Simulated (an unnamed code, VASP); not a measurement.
## CaGaSiH: VASP beside the unnamed code

```
CELL_PARAMETERS angstrom
4.20640 0.00000 0.00000
-2.10320 3.64285 0.00000
0.00000 0.00000 4.50527
ATOMIC_POSITIONS crystal
Ca 0.33333 0.66667 0.00000
Ga 0.00000 0.00000 0.55680
Si 0.66667 0.33333 0.43370
H 0.00000 0.00000 0.92500
```

Alike in both runs: task single point; functional LDA; k mesh 12 × 12 × 8; occupations gaussian, width 0.03 eV; no spin polarisation.

|  | VASP | unnamed code |
| --- | --- | --- |
| version | VASP 6.6.1 | unnamed code |
| potentials or method | VASP PAW LDA potentials, release 64 (Ca_sv, Ga_d, Si, H) | scalar-relativistic, plane waves, PAW |
| plane-wave cutoff (eV) | 520 | 420 |
| valence electrons in the cell | 28 | 28 |

```csv
,VASP,unnamed code,unnamed code less VASP
gap on the k mesh at the Fermi level (eV),none,none,-
pressure (GPa),-5.5,-5.6,-0.11
largest component of the traceless stress (GPa),5.43,5.46,+0.023
rms of the force components (eV/Å),0.171,0.167,-0.0045
```

Atom by atom the forces differ by 0.005 eV/Å (rms over components). A gap of «none» marks a metal or a gap that the smearing closes.
